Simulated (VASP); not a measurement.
# CsBi2 (Fd-3m) in VASP: further runs, part 2 of 2

VASP 6.6.1. The steps go on from the part before.

**3. Relaxation of cell and atoms, PBEsol**

This run uses another cell than the first one, of 38.73 Å³/atom.

Contents of INCAR:

```
ALGO     = Normal         # electronic algorithm
EDIFF    = 1E-7           # SCF threshold, eV
EDIFFG   = -0.005         # ionic threshold
ENCUT    = 500            # plane-wave cutoff, eV
GGA      = PS             # functional
GGA_COMPAT= F            
IBRION   = 2              # ionic algorithm
ISIF     = 3              # what is computed and relaxed
ISMEAR   = -1             # smearing method
LASPH    = T              # aspherical terms in the spheres
LCHARG   = F              # write CHGCAR
LREAL    = F              # projectors in reciprocal space
LWAVE    = F              # write WAVECAR
NELM     = 120            # most SCF steps
NELMIN   = 4            
NSW      = 80             # ionic steps
PREC     = Accurate       # precision mode
SIGMA    = 0.1            # smearing width, eV
```

Contents of KPOINTS:

```
k-points
0
Gamma
  5 5 5
```

Contents of POSCAR:

```
CsBi2
1.0
    0.0000000000      4.8795880000      4.8795880000
    4.8795880000      0.0000000000      4.8795880000
    4.8795880000      4.8795880000      0.0000000000
Cs Bi
2 4
Direct
    1.0000000000      1.0000000000      1.0000000000
    0.2500000000      0.2500000000      0.2500000000
    0.1250000000      0.6250000000      0.6250000000
    0.6250000000      0.6250000000      0.6250000000
    0.6250000000      0.1250000000      0.6250000000
    0.6250000000      0.6250000000      0.1250000000
```

Potentials or basis: VASP PAW PBE potentials, release 64 (Cs_sv, Bi_d).

On the command line:

```
$ cat potpaw_PBE.64/Cs_sv/POTCAR potpaw_PBE.64/Bi_d/POTCAR > POTCAR
$ mpirun -np 1 vasp_std > vasp.out
```

OUTCAR:

```text
EDIFF = 1E-7
   EDIFFG = -0.005
   ENCUT = 500
   GGA = PS
   IBRION = 2
   ISIF = 3
   ISMEAR = -1
   LASPH = T
   LREAL = F
   NELM = 120
   NELMIN = 4
   NSW = 80
   PREC = Accurate

 ion  position               nearest neighbor table
   1  0.000  0.000  0.000-
   2  0.250  0.250  0.250-
   3  0.125  0.625  0.625-   4 3.45   6 3.45   5 3.45   4 3.45   5 3.45   6 3.45
   4  0.625  0.625  0.625-   3 3.45   5 3.45   6 3.45   6 3.45   5 3.45   3 3.45
   5  0.625  0.125  0.625-   4 3.45   6 3.45   3 3.45   4 3.45   6 3.45   3 3.45
   6  0.625  0.625  0.125-   4 3.45   3 3.45   4 3.45   5 3.45   5 3.45   3 3.45

  LATTYP: Found a face centered cubic cell.
 ALAT       =     9.7591760000

  Lattice vectors:

 A1 = (   0.0000000000,   4.8795880000,   4.8795880000)
 A2 = (   4.8795880000,   0.0000000000,   4.8795880000)
 A3 = (   4.8795880000,   4.8795880000,   0.0000000000)

Analysis of symmetry for initial positions (statically):
=====================================================================
 Subroutine PRICEL returns:
 Original cell was already a primitive cell.

 Routine SETGRP: Setting up the symmetry group for a
 face centered cubic supercell.

 Subroutine GETGRP returns: Found 48 space group operations
 (whereof 24 operations were pure point group operations)
 out of a pool of 48 trial point group operations.

The static configuration has the point symmetry T_d .
 The point group associated with its full space group is O_h .

Analysis of symmetry for dynamics (positions and initial velocities):
=====================================================================
 Subroutine PRICEL returns:
 Original cell was already a primitive cell.

 Routine SETGRP: Setting up the symmetry group for a
 face centered cubic supercell.

 Subroutine GETGRP returns: Found 48 space group operations
 (whereof 24 operations were pure point group operations)
 out of a pool of 48 trial point group operations.

The dynamic configuration has the point symmetry T_d .
 The point group associated with its full space group is O_h .

 Subroutine INISYM returns: Found 48 space group operations
 (whereof 24 operations are pure point group operations),
 and found     1 'primitive' translations

----------------------------------------------------------------------------------------

                                     Primitive cell

  volume of cell :     232.3697

  direct lattice vectors                    reciprocal lattice vectors
     0.000000000  4.879588000  4.879588000    -0.102467667  0.102467667  0.102467667
     4.879588000  0.000000000  4.879588000     0.102467667 -0.102467667  0.102467667
     4.879588000  4.879588000  0.000000000     0.102467667  0.102467667 -0.102467667

  length of vectors
     6.900779528  6.900779528  6.900779528     0.177479206  0.177479206  0.177479206

  position of ions in fractional coordinates (direct lattice)
     0.000000000  0.000000000  0.000000000
     0.250000000  0.250000000  0.250000000
     0.125000000  0.625000000  0.625000000
[... 112 lines left out ...]
 Free energy of the ion-electron system (eV)
  ---------------------------------------------------
  ext. energy  EPLUGINS =         0.00000000
  ---------------------------------------------------
  free energy    TOTEN  =       -20.99160510 eV

  energy without entropy =      -20.78578500  energy(sigma->0) =      -20.88869505

------------------------ aborting loop because EDIFF is reached ----------------------------------------

  FORCE on cell =-STRESS in cart. coord.  units (eV):
  Direction    XX          YY          ZZ          XY          YZ          ZX
  --------------------------------------------------------------------------------------
  -------------------------------------------------------------------------------------
  Total       -1.4163341     -1.4163341     -1.4163341     -0.0000000      0.0000000      0.0000000
  in kB       -9.7655531     -9.7655531     -9.7655531     -0.0000000      0.0000000      0.0000000
  external PRESSURE =      -9.7655531 kB  Pullay stress =       0.0000000 kB

 VOLUME and BASIS-vectors are now :
 -----------------------------------------------------------------------------
  energy-cutoff  :      500.00
  volume of cell :      232.37
      direct lattice vectors                 reciprocal lattice vectors
     0.000000000  4.879588000  4.879588000    -0.102467667  0.102467667  0.102467667
     4.879588000  0.000000000  4.879588000     0.102467667 -0.102467667  0.102467667
     4.879588000  4.879588000  0.000000000     0.102467667  0.102467667 -0.102467667

 POSITION                                       TOTAL-FORCE (eV/Angst)
 -----------------------------------------------------------------------------------
      0.00000      0.00000      0.00000         0.000000      0.000000      0.000000
      2.43979      2.43979      2.43979        -0.000000     -0.000000     -0.000000
      6.09948      3.65969      3.65969         0.000000     -0.000000      0.000000
      6.09948      6.09948      6.09948         0.000000     -0.000000      0.000000
      3.65969      6.09948      3.65969         0.000000     -0.000000      0.000000
      3.65969      3.65969      6.09948         0.000000     -0.000000      0.000000
 -----------------------------------------------------------------------------------
    total drift:                               -0.000000     -0.000000      0.000000

  FREE ENERGIE OF THE ION-ELECTRON SYSTEM (eV)
  ---------------------------------------------------
  free  energy   TOTEN  =       -20.9916051048 eV

  energy  without entropy=      -20.7857849971  energy(sigma->0) =      -20.88869505

--------------------------------------- Ionic step        2  -------------------------------------------

 number of electron      77.9999990 magnetization

 Free energy of the ion-electron system (eV)
  ---------------------------------------------------
  ext. energy  EPLUGINS =         0.00000000
  ---------------------------------------------------
  free energy    TOTEN  =       -21.01648787 eV

  energy without entropy =      -20.81252903  energy(sigma->0) =      -20.91450845

 E-fermi :   5.0640     XC(G=0):  -9.4106

 val. band max:        5.0519710935   @ k =  -0.2000   0.2000   0.0000
 cond. band min:       5.0879586620   @ k =   0.4000   0.2000   0.0000
 fundamental gap:      0.0359875684
 Fermi energy:         5.0640217181

 k-point     1 :       0.0000    0.0000    0.0000
  band No.  band energies     occupation
      1     -17.6819      2.00000
      2     -17.6061      2.00000
      3     -17.6061      2.00000
      4     -17.6061      2.00000
      5     -17.5941      2.00000
      6     -17.5941      2.00000
[... 479 lines left out ...]
     45       8.0774      0.00000
     46       8.2711      0.00000

------------------------ aborting loop because EDIFF is reached ----------------------------------------

  FORCE on cell =-STRESS in cart. coord.  units (eV):
  Direction    XX          YY          ZZ          XY          YZ          ZX
  --------------------------------------------------------------------------------------
  -------------------------------------------------------------------------------------
  Total       -0.0143880     -0.0143880     -0.0143880      0.0000000     -0.0000000     -0.0000000
  in kB       -0.1026723     -0.1026723     -0.1026723      0.0000000     -0.0000000     -0.0000000
  external PRESSURE =      -0.1026723 kB  Pullay stress =       0.0000000 kB

 VOLUME and BASIS-vectors are now :
 -----------------------------------------------------------------------------
  energy-cutoff  :      500.00
  volume of cell :      224.52
      direct lattice vectors                 reciprocal lattice vectors
    -0.000000000  4.824019482  4.824019482    -0.103648006  0.103648006  0.103648006
     4.824019482 -0.000000000  4.824019482     0.103648006 -0.103648006  0.103648006
     4.824019482  4.824019482  0.000000000     0.103648006  0.103648006 -0.103648006

 POSITION                                       TOTAL-FORCE (eV/Angst)
 -----------------------------------------------------------------------------------
      0.00000      0.00000      0.00000         0.000000      0.000000      0.000000
      2.41201      2.41201      2.41201        -0.000000     -0.000000     -0.000000
      6.03002      3.61801      3.61801        -0.000000      0.000000      0.000000
      6.03002      6.03002      6.03002        -0.000000      0.000000      0.000000
      3.61801      6.03002      3.61801        -0.000000      0.000000      0.000000
      3.61801      3.61801      6.03002        -0.000000      0.000000      0.000000
 -----------------------------------------------------------------------------------
    total drift:                               -0.000000     -0.000000      0.000000

  FREE ENERGIE OF THE ION-ELECTRON SYSTEM (eV)
  ---------------------------------------------------
  free  energy   TOTEN  =       -21.0164878715 eV

  energy  without entropy=      -20.8125290277  energy(sigma->0) =      -20.91450845

 reached required accuracy - stopping structural energy minimisation
```

Wall time 3.2 min (1 thread of Intel Xeon Platinum 8259CL at 2.50GHz (Skylake/Cascade Lake), shared host); peak memory 0.39 GiB.

What came out:

| Property | Result |
| --- | --- |
| Free energy | -21.0165 eV |
| Relaxed volume | 37.42 Å³/atom |
| Relaxed cell | a = 6.822 Å, b = 6.822 Å, c = 6.822 Å, α = 60.00°, β = 60.00°, γ = 60.00° |
| Space group after relaxing (to 0.1 Å) | Fd-3m (No. 227) |
| Energy gained by relaxing | 4.1 meV/atom |
| Ionic steps | 2 |
| Pressure after relaxing | 0.0 GPa |
| Band gap on the k mesh | zero (bands 39 and 40 overlap by 1.88 eV) |

The path:
```tsv
step	energy change (eV)	largest force (eV/Å)	pressure (GPa)	volume (Å³)
1	0.0000	0.0000	-0.98	232.37
2	-0.0249	0.0000	-0.01	224.52
```

Final structure:
```xyz
6
Lattice="0.0000 4.8240 4.8240 4.8240 0.0000 4.8240 4.8240 4.8240 0.0000" Properties=species:S:1:pos:R:3 pbc="T T T"
Cs    0.0000    0.0000    0.0000
Cs    2.4120    2.4120    2.4120
Bi    6.0300    3.6180    3.6180
Bi    6.0300    6.0300    6.0300
Bi    3.6180    6.0300    3.6180
Bi    3.6180    3.6180    6.0300
```

Caveat: the PAW data sets were made with another functional, which shifts forces and pressure a little; spin-orbit coupling is left out, which moves the levels of the heavy elements.

**4. Relaxation of cell and atoms, PBEsol, target pressure 10 GPa, at which the enthalpy is minimised**

This run uses another cell than the first one, of 38.73 Å³/atom.

Contents of INCAR:

```
SYSTEM = CsBi2
PREC = Accurate ; ENCUT = 500
EDIFF = 1E-7 ; ISMEAR = -1
SIGMA = 0.1 ; LREAL = .False.
LASPH = .True. ; NELM = 120
ALGO = Normal ; ISIF = 3
LWAVE = .False. ; LCHARG = .False.
GGA = PS ; IBRION = 2
NSW = 80 ; EDIFFG = -0.005
PSTRESS = 100.0 ; GGA_COMPAT = .False.
NELMIN = 4
```

Contents of KPOINTS:

```
regular mesh
0
Gamma
  5 5 5
  0 0 0
```

POSCAR is that of step 3.

On the command line:

```
$ cat potpaw_PBE.64/Cs_sv/POTCAR potpaw_PBE.64/Bi_d/POTCAR > POTCAR
$ mpirun -np 1 vasp_std > vasp.out
```

Run time: 12 min. Hardware: 1 thread of Intel Xeon Platinum 8259CL at 2.50GHz (Skylake/Cascade Lake), shared host; peak memory 0.41 GiB.

It converged, with:

```yaml
Free_energy: -19.9508 eV
Relaxed_volume: 30.52 Å³/atom
Relaxed_cell: a = 6.374 Å, b = 6.374 Å, c = 6.374 Å, α = 60.00°, β = 60.00°, γ = 60.00°
Space_group_after_relaxing_to_0.1_Å: Fd-3m (No. 227)
Energy_change_on_relaxing_the_run_minimises_the_enthalpy: +173.5 meV/atom
Ionic_steps: 7
Pressure_after_relaxing: 10.0 GPa
Band_gap_on_the_k_mesh: zero (bands 39 and 40 overlap by 2.28 eV)
```

The path:
| step | energy change (eV) | largest force (eV/Å) | pressure (GPa) | volume (Å³) |
| --- | --- | --- | --- | --- |
| 1 | 0.0000 | 0.0000 | -0.98 | 232.37 |
| 2 | 4.2326 | 0.0000 | 27.57 | 154.07 |
| 3 | 0.9767 | 0.0000 | 9.58 | 184.16 |
| 4 | 1.0309 | 0.0000 | 9.94 | 183.27 |
| 5 | 1.0879 | 0.0000 | 10.30 | 182.37 |
| 6 | 1.0024 | 0.0000 | 9.75 | 183.74 |
| 7 | 1.0408 | 0.0000 | 10.00 | 183.12 |

Final structure:
```
Cs Bi
1.0
     0.00000    4.50711    4.50711
     4.50711    0.00000    4.50711
     4.50711    4.50711    0.00000
Cs Bi
2 4
Cartesian
  0.0000 0.0000 0.0000
  2.2536 2.2536 2.2536
  5.6339 3.3803 3.3803
  5.6339 5.6339 5.6339
  3.3803 5.6339 3.3803
  3.3803 3.3803 5.6339
```

Levels at points of the mesh, in eV from the Fermi level:
| k point | band 36 | band 37 | band 38 | band 39 | band 40 | band 41 | band 42 | band 43 |
| --- | --- | --- | --- | --- | --- | --- | --- | --- |
| (0.00, 0.00, 0.00) | -3.41 | -3.12 | -3.12 | 2.18 | 3.28 | 3.28 | 3.28 | 3.86 |

Caveat: the cell is relaxed towards a set pressure, so the run minimises the enthalpy, not the energy; the volume moved by over 15 % at a fixed basis, so the end points are rough; the PAW data sets were made with another functional, which shifts forces and pressure a little; spin-orbit coupling is left out, which moves the levels of the heavy elements.

**5. Summary**

```csv
task,cell,gap on the mesh (eV),pressure (GPa)
single point,"a = 6.821 Å, angles 60.0°, 6 atoms",none,0.0
relaxation of cell and atoms,"relaxed from a = 6.901 Å, angles 60.0°, 6 atoms",none,0.0
relaxation of cell and atoms,"relaxed to 10 GPa from a = 6.901 Å, angles 60.0°, 6 atoms",none,10.0
```

Alike in all rows: level PBEsol; potentials or basis VASP PAW PBE potentials, release 64 (Cs_sv, Bi_d); no spin polarisation; k mesh 5 × 5 × 5; cutoff (eV) 500; smearing fermi-dirac 0.1 eV.

Caveats: the PAW data sets were made with another functional, which shifts forces and pressure a little; spin-orbit coupling is left out, which moves the levels of the heavy elements; the cell is relaxed towards a set pressure, so the run minimises the enthalpy, not the energy (at least some runs); the volume moved by over 15 % at a fixed basis, so the end points are rough (at least some runs).

Absolute energies hang on the potentials; compare differences alone.

The gap in the log of VASP goes by the Fermi energy; the results here count the filled bands.